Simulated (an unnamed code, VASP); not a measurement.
**Cross-check of Si25O48 (start site: Si_i (8-fold void)) between VASP and the unnamed code**

Aim: how closely do two programs agree when they are given the same cell, functional and k mesh? Of the first pair: The structure shown is the start of the unnamed-code relaxation below; VASP solves that cell, so the two are compared at the walk's first step.

Program: the unnamed code. Level of theory: plane waves, with VASP 6.6.1 beside it; HSE06. Results are calculated unless marked as measured.

### 1. The starting structure

The cell holds 73 atoms: 25 Si and 48 O. Cell: a = 9.842 Å, b = 9.842 Å, c = 10.833 Å, α = 90.0°, β = 90.0°, γ = 120.0°. It derives from SiO2 (SiO2 (P3_121)). Nearest the centre at fractional (1.000, 0.173, 0.083): Si25 at 0.25 Å, O61 at 1.66 Å, O28 at 1.79 Å, O54 at 1.99 Å, O63 at 2.34 Å, O32 at 2.39 Å, O29 at 2.44 Å, Si5 at 2.72 Å. The cell carries charge +3.

Coordinates:

```
Si O
1.0
     9.84220    0.00000    0.00000
    -4.92110    8.52360    0.00000
     0.00000    0.00000   10.83307
Si O
25 48
Direct
  0.30043 0.27237 0.99433
  0.99458 0.23715 0.33152
  0.24149 0.99772 0.17302
  0.24676 0.26266 0.50618
  0.01093 0.23132 0.83666
  0.23823 0.00005 0.66465
  0.27020 0.76264 0.00192
  0.99875 0.73879 0.33097
  0.25774 0.49774 0.15744
  0.25233 0.76034 0.50177
  0.00522 0.74158 0.83711
  0.22013 0.50871 0.67416
  0.74481 0.24608 0.00477
  0.48977 0.24425 0.34014
  0.68401 0.97140 0.16032
  0.76970 0.28705 0.49942
  0.51804 0.23252 0.81704
  0.74615 0.01283 0.66210
  0.76347 0.75954 0.99178
  0.48468 0.71042 0.35071
  0.73176 0.49646 0.16657
  0.76750 0.76814 0.50275
  0.50602 0.74732 0.82639
  0.74779 0.51312 0.66846
  0.98245 0.15024 0.09583
  0.10512 0.18965 0.40076
  0.33033 0.43543 0.05445
  0.08457 0.32790 0.19514
  0.22882 0.14017 0.10322
  0.36441 0.07526 0.28393
  0.40656 0.30737 0.43459
  0.15022 0.21380 0.89950
  0.24871 0.41377 0.56489
  0.07005 0.38817 0.76054
  0.20662 0.13632 0.61379
  0.37721 0.06975 0.76735
  0.45490 0.29145 0.93295
  0.13437 0.70882 0.38506
  0.30149 0.91884 0.07343
  0.06942 0.87496 0.22482
  0.21261 0.61899 0.10156
  0.35136 0.54989 0.28487
  0.41339 0.76879 0.45637
  0.13567 0.71001 0.89942
  0.29006 0.92940 0.55194
  0.07840 0.86854 0.72802
  0.17989 0.63332 0.61323
  0.37107 0.58929 0.76328
  0.43519 0.79778 0.94216
  0.62024 0.22046 0.41031
  0.79032 0.40893 0.06770
  0.56779 0.36766 0.22679
  0.65311 0.10211 0.10137
  0.86514 0.09136 0.23265
  0.91540 0.31234 0.40872
  0.66129 0.21148 0.87389
  0.81880 0.45487 0.55840
  0.58335 0.36362 0.71149
  0.74015 0.16127 0.60602
  0.88161 0.07719 0.77054
  0.91763 0.23553 0.98121
  0.62968 0.69506 0.39857
  0.77922 0.92374 0.05977
  0.55016 0.84278 0.23953
  0.70498 0.62650 0.09621
  0.86602 0.57708 0.26941
  0.92737 0.79702 0.43910
  0.63765 0.71251 0.88375
  0.79280 0.93524 0.55049
  0.58393 0.88838 0.72708
  0.71650 0.64843 0.61714
  0.86490 0.57704 0.78571
  0.93558 0.81037 0.94210
```

### 2. The unnamed code: relaxation, HSE06

The unnamed code runs on its PAW soft_1 files.

The two programs are compared at the cell with which this relaxation starts, whose forces are those of its first step.

Input file input.yaml:

```yaml
crystal:
  checkpoint: "../qp3_M1.relax.run"
  host: checkpoint
total_charge: 3
basis:
  ecutwfc: 420
  xc_grid: 2
hamiltonian:
  xc: hse06
  pseudopotentials: { kind: paw, paw: { folder: soft_1 } }
kpoints:
  mp_grid: { grid: [1, 1, 1] }
magnetization:
  spin_polarized: true
  initial_magnetization: 1
  spin_locking: { lock_magnetization: hard }
scf:
  occupations: { method: fixed }
  max_iter: 60
output:
  forces: true
  charged_corrections:
    epsilon: [2.49, 2.49, 2.52]
    static_epsilon: [4.64, 4.64, 4.86]
    defect_position: [1.0, 0.173476, 0.083333]
relax:
  f_tol: 0.03
  max_steps: 40
  escape_saddle: false
checkpoint:
  write: "../qp3_M1.hrelax.run"
  compress: false
  write_wavefunctions: true
  write_every: 100000
```

Started as:

```
dft run input.yaml --threads 8 --pin off --max-ram 18841MiB --backend cpu --events-out ev --progress --plain --runs-dir out
```

Numbers of over 12 decimals in the logs are rounded to 6 here.

Output:

```text
crystal.checkpoint: the structure is that of <dir>, a `relax` run, at its step 21: its result, under r2scan at a charge of 3 e; 73 atoms read, 1 with a starting moment; this deck's functional is hse06; this run starts in the magnetic order that was found there; no density is read with it (checkpoint.read); crystal.structure_sha256 for this input is
exact exchange: scf.exx.singularity resolves to wigner_seitz, which cuts the screened interaction at the faces of the exchange supercell's Wigner-Seitz cell, so that each pair interacts once, at the shortest of its separations (the periodic images that this leaves out come, for a point-like exchange hole, to about 0.009 eV on a filled level). The cut falls within the interaction's reach, and what an exchange supercel [...]
Engine: dft, aarch64-unknown-linux-gnu
Pseudopotentials: kind: paw
Pseudopotential: Si, paw, valence charge 4, recommended cutoff 420 eV (normal), soft_1/Si.paw
Pseudopotential: O, paw, valence charge 6, recommended cutoff 420 eV (normal), soft_1/O.paw
Functional definition: HSE06
  parameter a = 0.25
  parameter omega = 0.11/bohr
  exchange = pbe_x - a*pbe_x_sr(omega) + a*exact_x_sr(omega)
  correlation = pbe_c
davidson cushion auto → on  (no smearing: the cushion is to keep the highest requested band from converging to the state above it; pin scf.eigensolver.cushion to override)
Crystal: 73 atoms, lattice volume = 908.797 Å³
Basis set: ecut = 420 eV, 17845 PW (Γ), exchange–correlation on 144×144×150 points (8 copies of the dense FFT grid, shifted against one another)
Bands: 266, of which v1, the nominal top of the filled ones, is band 193 counted from 1 (192 counted from 0)
Symmetry: 1 space group operations
Space group: P1 (ITA 1), of the structure as read, at distance tolerance 9.7e-5 Å
Magnetic group: BNS 1.1 (UNI 1), of the structure as read, at distance tolerance 9.7e-5 Å
k-points: 1
Non-local potential: Si, projectors of the file, l = 0: 2, l = 1: 2, l = 2: 1
Non-local potential: O, projectors of the file, l = 0: 2, l = 1: 2, l = 2: 1
PAW form: soft (Blöchl's): semilocal exchange-correlation on the pseudo side does not see the compensation charge
PAW frozen core: Si, regenerated for the run's functional, and the local potential with it (the file was generated under x = pbe(κ = 0.804, μ = 0.219515), c = pbe(β = 0.066725))
PAW frozen core: O, regenerated for the run's functional, and the local potential with it (the file was generated under x = pbe(κ = 0.804, μ = 0.219515), c = pbe(β = 0.066725))
PAW one-centre angular grid: Si, 110 points (default); XC on 64 Gauss nodes
PAW one-centre angular grid: O, 110 points (default); XC on 96 Gauss nodes
Initial density: superposition of atomic densities (chi_scale 0.1, normalization cell, long waves kept (reshape's long-wave potential 0.17 eV rms))
Starting moments: Σ|m| = 1 μB on 1 of 73 sites
Initial wavefunctions: pseudopotential atomic-orbital guess
Functional: x = pbe(κ = 0.804, μ = 0.219515), c = pbe(β = 0.066725), warm-up for x = pbe(κ = 0.804, μ = 0.219515) + 0.25 (exact − pbe) at short range (hse, ω = 0.207870 Å⁻¹), c = pbe(β = 0.066725); HSE06 as pw.x's `hse` composes it (authors' and Libxc's form: `xc: wpbeh`)
iter 1 solved again at ethr=4.63e-2 eV; its pass at ethr=1.00e-1 eV (dr2=1.78e2 eV) is discarded
SCF iter   1: F=—  HF=-43275.654134 eV  |F-HF|=—  |Δ(HF+E_count)|=         —  Δρ=7.40e-2 (↑7.40e-2 ↓7.33e-2)  dr2=1.76e2  dr2_m=8.66e-2  M=1.000 μB ∫|m|=1.018 μB  β_m=0.30  ethr=4.63e-2  ⟨swp⟩=2.0  Hψ=3128  notcnv=0
preconditioner: auto → none  [insulator: Δε(μ)=3.427 eV  Ē_g=18.111 eV  n_scr=212 (ndim 8)  ℏωp=24.2 eV  f_vac=0.012]
SCF iter   2: F=—  HF=-43225.256187 eV  |F-HF|=—  |Δ(HF+E_count)|=    5.04e1  Δρ=2.48e-2 (↑2.48e-2 ↓2.46e-2)  dr2=1.83e1  dr2_m=5.42e-2  M=1.000 μB ∫|m|=1.025 μB  β_m=0.36  ethr=4.58e-2  ⟨swp⟩=2.5  Hψ=1173  notcnv=0
[...]
guard bands above this table: 25 of the run's 266 bands. The solve was not asked for them (output.publish_guard_bands: true or output.eigenvalues: true publishes all)
--- Relaxed structure (8 steps of the walk, 6 accepted, 0 SCFs on fresh bases) ---
  F+E_penalty+E_count = -43233.14505042 eV   max|allowed force component| = 1.092e-2 eV/Å
  atoms:
    - { symbol: Si, position: [0.298637, 0.270892, -0.00537504], spin: 0.0 }
    - { symbol: Si, position: [-0.00526293, 0.238345, 0.331072], spin: 0.0 }
    - { symbol: Si, position: [0.241696, -0.0022405, 0.173102], spin: 0.0 }
    - { symbol: O, position: [0.104509, 0.191041, 0.401101], spin: 0.0 }
    - { symbol: O, position: [0.329363, 0.433763, 0.055054], spin: 0.0 }
    - { symbol: O, position: [0.084286, 0.328790, 0.194978], spin: 0.0 }
    - { symbol: O, position: [0.226348, 0.138165, 0.102715], spin: 0.0 }
    - { symbol: O, position: [0.366012, 0.077178, 0.282432], spin: 0.0 }
    - { symbol: O, position: [0.405456, 0.307260, 0.433572], spin: 0.0 }
    - { symbol: Si, position: [0.246401, 0.262207, 0.505936], spin: 0.0 }
    - { symbol: Si, position: [0.010510, 0.231952, 0.836992], spin: 0.0 }
    - { symbol: Si, position: [0.238934, -4.2841392570266407e-5, 0.664273], spin: 0.0 }
    - { symbol: O, position: [0.147886, 0.212773, 0.900929], spin: 0.0 }
    - { symbol: O, position: [0.248991, 0.412565, 0.566068], spin: 0.0 }
    - { symbol: O, position: [0.071946, 0.389335, 0.761747], spin: 0.0 }
    - { symbol: O, position: [0.206643, 0.134954, 0.612265], spin: 0.0 }
    - { symbol: O, position: [0.378257, 0.070665, 0.766212], spin: 0.0 }
    - { symbol: O, position: [0.452402, 0.289756, 0.932788], spin: 0.0 }
    - { symbol: Si, position: [0.269321, 0.762377, 0.00183187], spin: 0.0 }
    - { symbol: Si, position: [-0.0010897, 0.738953, 0.331245], spin: 0.0 }
    - { symbol: Si, position: [0.257705, 0.497696, 0.157122], spin: 0.0 }
    - { symbol: O, position: [0.133143, 0.708072, 0.386227], spin: 0.0 }
    - { symbol: O, position: [0.300860, 0.917949, 0.074031], spin: 0.0 }
    - { symbol: O, position: [0.070752, 0.875865, 0.226264], spin: 0.0 }
    - { symbol: O, position: [0.212755, 0.618364, 0.100516], spin: 0.0 }
    - { symbol: O, position: [0.352134, 0.550898, 0.283892], spin: 0.0 }
    - { symbol: O, position: [0.412684, 0.768890, 0.454973], spin: 0.0 }
    - { symbol: Si, position: [0.252079, 0.759459, 0.501857], spin: 0.0 }
    - { symbol: Si, position: [0.00519061, 0.742179, 0.836865], spin: 0.0 }
    - { symbol: Si, position: [0.221293, 0.508547, 0.674478], spin: 0.0 }
    - { symbol: O, position: [0.134091, 0.709894, 0.900464], spin: 0.0 }
    - { symbol: O, position: [0.290125, 0.928070, 0.552450], spin: 0.0 }
    - { symbol: O, position: [0.079808, 0.869634, 0.728649], spin: 0.0 }
    - { symbol: O, position: [0.180791, 0.632277, 0.612869], spin: 0.0 }
    - { symbol: O, position: [0.372720, 0.590097, 0.762579], spin: 0.0 }
    - { symbol: O, position: [0.433457, 0.797959, 0.940967], spin: 0.0 }
    - { symbol: Si, position: [0.744526, 0.245725, 0.00518153], spin: 0.0 }
    - { symbol: Si, position: [0.490096, 0.245322, 0.339917], spin: 0.0 }
    - { symbol: Si, position: [0.685977, -0.027979, 0.160685], spin: 0.0 }
[...]
- { symbol: Si, position: [0.768735, 0.285942, 0.499137], spin: 0.0 }
    - { symbol: Si, position: [0.517640, 0.232681, 0.817480], spin: 0.0 }
    - { symbol: Si, position: [0.746433, 0.012550, 0.661984], spin: 0.0 }
[...]
- { symbol: Si, position: [0.763761, 0.760052, -0.00803876], spin: 0.0 }
    - { symbol: Si, position: [0.484846, 0.710865, 0.350175], spin: 0.0 }
    - { symbol: Si, position: [0.732880, 0.497098, 0.166502], spin: 0.0 }
[...]
- { symbol: O, position: [0.867905, 0.578047, 0.268220], spin: 0.0 }
    - { symbol: O, position: [0.925806, 0.796201, 0.438290], spin: 0.0 }
    - { symbol: Si, position: [0.766646, 0.767100, 0.502781], spin: 0.0 }
    - { symbol: Si, position: [0.505907, 0.748016, 0.826510], spin: 0.0 }
    - { symbol: Si, position: [0.748001, 0.512628, 0.668540], spin: 0.0 }
    - { symbol: O, position: [0.636760, 0.713604, 0.885413], spin: 0.0 }
    - { symbol: O, position: [0.792653, 0.933721, 0.551512], spin: 0.0 }
    - { symbol: O, position: [0.584920, 0.889230, 0.727834], spin: 0.0 }
    - { symbol: O, position: [0.716197, 0.646874, 0.616355], spin: 0.0 }
    - { symbol: O, position: [0.865943, 0.578044, 0.784824], spin: 0.0 }
    - { symbol: O, position: [0.934818, 0.810827, 0.940894], spin: 0.0 }
    - { symbol: Si, position: [-0.017199, 0.151134, 0.095449], spin: 1.0 }
```

It took 8.8 min on 8 threads of Arm Neoverse V2, shared host; peak memory 2.6 GiB.

### 3. VASP: single point, HSE06, start cell, pair 1

The same cell, functional and mesh now go to VASP, with its own data sets.

Lines of VASP's logs that name or quote its potential files are left out.

The run reads the wave functions of an earlier VASP run, which isn't shown here.

Input file INCAR:

```
SYSTEM = Si25O48
PREC = Accurate
ENCUT = 520
EDIFF = 1E-06
NELM = 100
ISMEAR = 0
SIGMA = 0.01
LREAL = Auto
ALGO = Normal
LHFCALC = .TRUE.
AEXX = 0.25
GGA = PE
HFSCREEN = 0.208
LASPH = .TRUE.
NELECT = 385
NBANDS = 243
ISPIN = 2
MAGMOM = -0 0 0 0 -0 0 0 -0 0 0 0 0 0 0 0 0 0 -0 0 0 0 0 0 0 0.19 -0 -0 0.04 0.09 0 0 0.04 0 0 0 0 0 0 0 0 0 0 0 0 0 -0 0 0 0 0 0 0 -0 0.03 0 0 0 0 0 -0 0.04 0 0.05 0 0 0 -0 0 0 0 0 0 0
PRECFOCK = Fast
LORBIT = 11
LWAVE = .FALSE.
LCHARG = .FALSE.
ISIF = 2
NUPDOWN = 1
```

Input file POSCAR:

```
Si25O48
1.0
    9.8422041343      0.0000000000      0.0000000000
   -4.9211020672      8.5235988096      0.0000000000
    0.0000000000      0.0000000000     10.8330695259
Si O
25 48
Direct
    0.3004305852      0.2723713366      0.9943250618
    0.9945786385      0.2371480692      0.3315248731
    0.2414927582      0.9977249047      0.1730233518
    0.2467577854      0.2626646385      0.5061841417
    0.0109345415      0.2313231822      0.8366601893
    0.2382280519      0.0000532639      0.6646452312
    0.2701964869      0.7626413614      0.0019228161
    0.9987532547      0.7387878220      0.3309682442
    0.2577397255      0.4977395223      0.1574371877
    0.2523287051      0.7603361145      0.5017674803
    0.0052223778      0.7415785446      0.8371136157
    0.2201260376      0.5087093019      0.6741588783
    0.7448085350      0.2460791559      0.0047727008
    0.4897685828      0.2442510548      0.3401364674
    0.6840095376      0.9713955331      0.1603217810
    0.7697013773      0.2870450680      0.4994177308
    0.5180403118      0.2325191558      0.8170412808
    0.7461468165      0.0128268590      0.6621021847
    0.7634738831      0.7595416144      0.9917837692
    0.4846789430      0.7104189363      0.3507056787
    0.7317618288      0.4964606024      0.1665654407
    0.7675006297      0.7681356369      0.5027459657
    0.5060184216      0.7473162619      0.8263894161
    0.7477941333      0.5131239864      0.6684640011
    0.9824549663      0.1502363061      0.0958309182
    0.1051176198      0.1896542806      0.4007620361
    0.3303265941      0.4354316859      0.0544488336
    0.0845745188      0.3278982344      0.1951384134
    0.2288177733      0.1401696662      0.1032170058
    0.3644083042      0.0752589387      0.2839283910
    0.4065597175      0.3073682911      0.4345890136
    0.1502205548      0.2137968997      0.8995040581
    0.2487090813      0.4137698264      0.5648898482
    0.0700460354      0.3881720707      0.7605395664
    0.2066212893      0.1363196492      0.6137865158
    0.3772057261      0.0697536350      0.7673462245
    0.4549020825      0.2914506015      0.9329521957
    0.1343699893      0.7088237181      0.3850554997
    0.3014880416      0.9188402898      0.0734302497
    0.0694241224      0.8749614062      0.2248239979
    0.2126130000      0.6189949947      0.1015609655
    0.3513550091      0.5498881523      0.2848723524
    0.4133887049      0.7687895860      0.4563670517
    0.1356745437      0.7100063172      0.8994190406
    0.2900620460      0.9293976848      0.5519361789
    0.0784029166      0.8685419346      0.7280169283
    0.1798927859      0.6333214550      0.6132308100
    0.3710727945      0.5892895844      0.7632790485
    0.4351857632      0.7977794535      0.9421614969
    0.6202401931      0.2204611036      0.4103084531
    0.7903243224      0.4089310252      0.0676990024
    0.5677927256      0.3676572619      0.2267862303
    0.6531135696      0.1021102728      0.1013686839
    0.8651433724      0.0913642251      0.2326518808
    0.9153963388      0.3123362631      0.4087222914
    0.6612931245      0.2114786301      0.8738852804
    0.8188022305      0.4548687810      0.5583977824
    0.5833526890      0.3636194135      0.7114892950
    0.7401475680      0.1612710817      0.6060245422
    0.8816059267      0.0771921596      0.7705368252
    0.9176305396      0.2355338449      0.9812061092
    0.6296793035      0.6950589924      0.3985677365
    0.7792163906      0.9237438523      0.0597715171
    0.5501638780      0.8427771133      0.2395267559
    0.7049820141      0.6265049681      0.0962103121
    0.8660163416      0.5770796010      0.2694122837
    0.9273714591      0.7970227309      0.4390995543
    0.6376501710      0.7125144127      0.8837461974
    0.7928035885      0.9352400527      0.5504900514
    0.5839283885      0.8883801513      0.7270788747
    0.7165047382      0.6484342029      0.6171378282
    0.8648980301      0.5770384212      0.7857133179
    0.9355803785      0.8103676809      0.9421009415
```

Input file KPOINTS:

```
Automatic mesh
0
Gamma
1 1 1
0 0 0
```

Potentials, in the order of the species: Si and O (PBE family, release 64).

Started as:

```
export OMP_NUM_THREADS=3
mpirun -np 1 vasp_gam
```

Output:

```text
[banner, memory and clock lines left out]
running    1 mpi-ranks, on    1 nodes
[...]
Offloading initialized ...    1 GPUs detected
[...]
LDA part: xc-table for (Slater+PW92), standard interpolation
 found WAVECAR, reading the header
 POSCAR, INCAR and KPOINTS ok, starting setup
[...]
reading WAVECAR
 the WAVECAR file was read successfully
 initial charge from wavefunction
 entering main loop
       N       E                     dE             d eps       ncg     rms          rms(c)
DAV:   1    -0.712349201833E+03   -0.71235E+03   -0.11682E+01  1104   0.879E+00    0.157E+01
DAV:   2    -0.712441877643E+03   -0.92676E-01   -0.49794E-01  1144   0.151E+00    0.113E+01
DAV:   3    -0.712402312805E+03    0.39565E-01   -0.44094E-02  1144   0.470E-01    0.680E+00
DAV:   4    -0.712393609754E+03    0.87031E-02   -0.16083E-02  1136   0.273E-01    0.389E+00
[...]
DAV:  11    -0.712389614960E+03    0.43412E-05   -0.33576E-06   864   0.964E-03    0.774E-02
DAV:  12    -0.712389613094E+03    0.18659E-05   -0.19779E-06   744   0.743E-03    0.444E-02
DAV:  13    -0.712389612212E+03    0.88213E-06   -0.13245E-06   728   0.579E-03
   1 F= -.71238961E+03 E0= -.71238961E+03  d E =-.272280E-13  mag=     1.0000
```

Hardware: 1 × NVIDIA H100 80GB HBM3 (shared with other runs) with 1 MPI rank × 3 threads of AMD EPYC 7R13 (Zen 3), shared host.

Parts of OUTCAR (step 3):

```text
  Total      -27.0438099    -29.7414326    -28.6433884      1.5225346     -0.5784982      0.0009587
  in kB      -47.6772895    -52.4331039    -50.4972904      2.6841751     -1.0198721      0.0016902
  external PRESSURE =     -50.2025613 kB  Pullay stress =       0.0000000 kB

 POSITION                                       TOTAL-FORCE (eV/Angst)
 -----------------------------------------------------------------------------------
      1.61653      2.32158     10.77159        -0.005975      0.010538     -0.004819
      8.62182      2.02136      3.59143        -0.005057      0.020965     -0.008973
     -2.53309      8.50421      1.87437         0.036555     -0.015187      0.003157
      1.13604      2.23885      5.48353        -0.007081      0.013119      0.007046
     -1.03075      1.97171      9.06360         0.006629     -0.013293     -0.001042
      2.34443      0.00045      7.20015        -0.012700      0.004917      0.003077
     -1.09371      6.50045      0.02083        -0.005854     -0.008672      0.009260
[...]
-3.62249      7.45782      2.43553         0.080799      0.006597      0.053026
     -0.95356      5.27606      1.10022         0.067530      0.010014     -0.067178
      0.75205      4.68703      3.08604         0.009906      0.074894     -0.030515
      0.28536      6.55285      4.94386        -0.056511     -0.044806     -0.070200
     -2.15868      6.05181      9.74347        -0.043835      0.058257      0.065057
     -1.71881      7.92181      5.97916        -0.025905     -0.068749      0.054014
[...]
-----------------------------------------------------------------------------------
    total drift:                               -0.027650     -0.008946     -0.021683

  FREE ENERGIE OF THE ION-ELECTRON SYSTEM (eV)
  ---------------------------------------------------
  free  energy   TOTEN  =      -712.3896122121 eV

  energy  without entropy=     -712.3896122121  energy(sigma->0) =     -712.38961221

 magnetization (x)
# of ion       s       p       d       tot
------------------------------------------
    1       -0.001  -0.001   0.000  -0.002
    2        0.000  -0.000   0.000  -0.000
    3        0.000   0.001   0.000   0.001
    4        0.000  -0.000   0.000   0.000
    5       -0.000  -0.001   0.000  -0.001
    6        0.000  -0.000   0.000   0.000
    7        0.000   0.000   0.000   0.000
    8       -0.000  -0.000   0.000  -0.000
    9        0.000  -0.000   0.000  -0.000
   10        0.000   0.000   0.000   0.000
   11        0.000  -0.000   0.000  -0.000
   12        0.000  -0.000   0.000   0.000
   13        0.002   0.002   0.000   0.003
[...]
--------------------------------------------------
tot          0.305   0.394   0.000   0.699

[... 3 further parts left out ...]
[key lines of the parts left out:]
E-fermi :   0.2949
```

The run ends at a pressure of -5.02 GPa, with forces up to 0.14 eV/Å.

(Continued in part 2 of 2.)

[Lines on the potential files, build, host, timing and source positions are cut from VASP's logs without a mark.]

[Logs are printed without paths, hosts, clocks, repeated set-up lines and the standing remarks that a program may print on its own settings, such as how far it seeks lower states.]

[Hosts, paths, dates, database ids (printed as entryN), source tags and the programs' standing remarks are cut or masked in the printed files.]

[VASP runs that did not converge can be left out without a line of their own.]
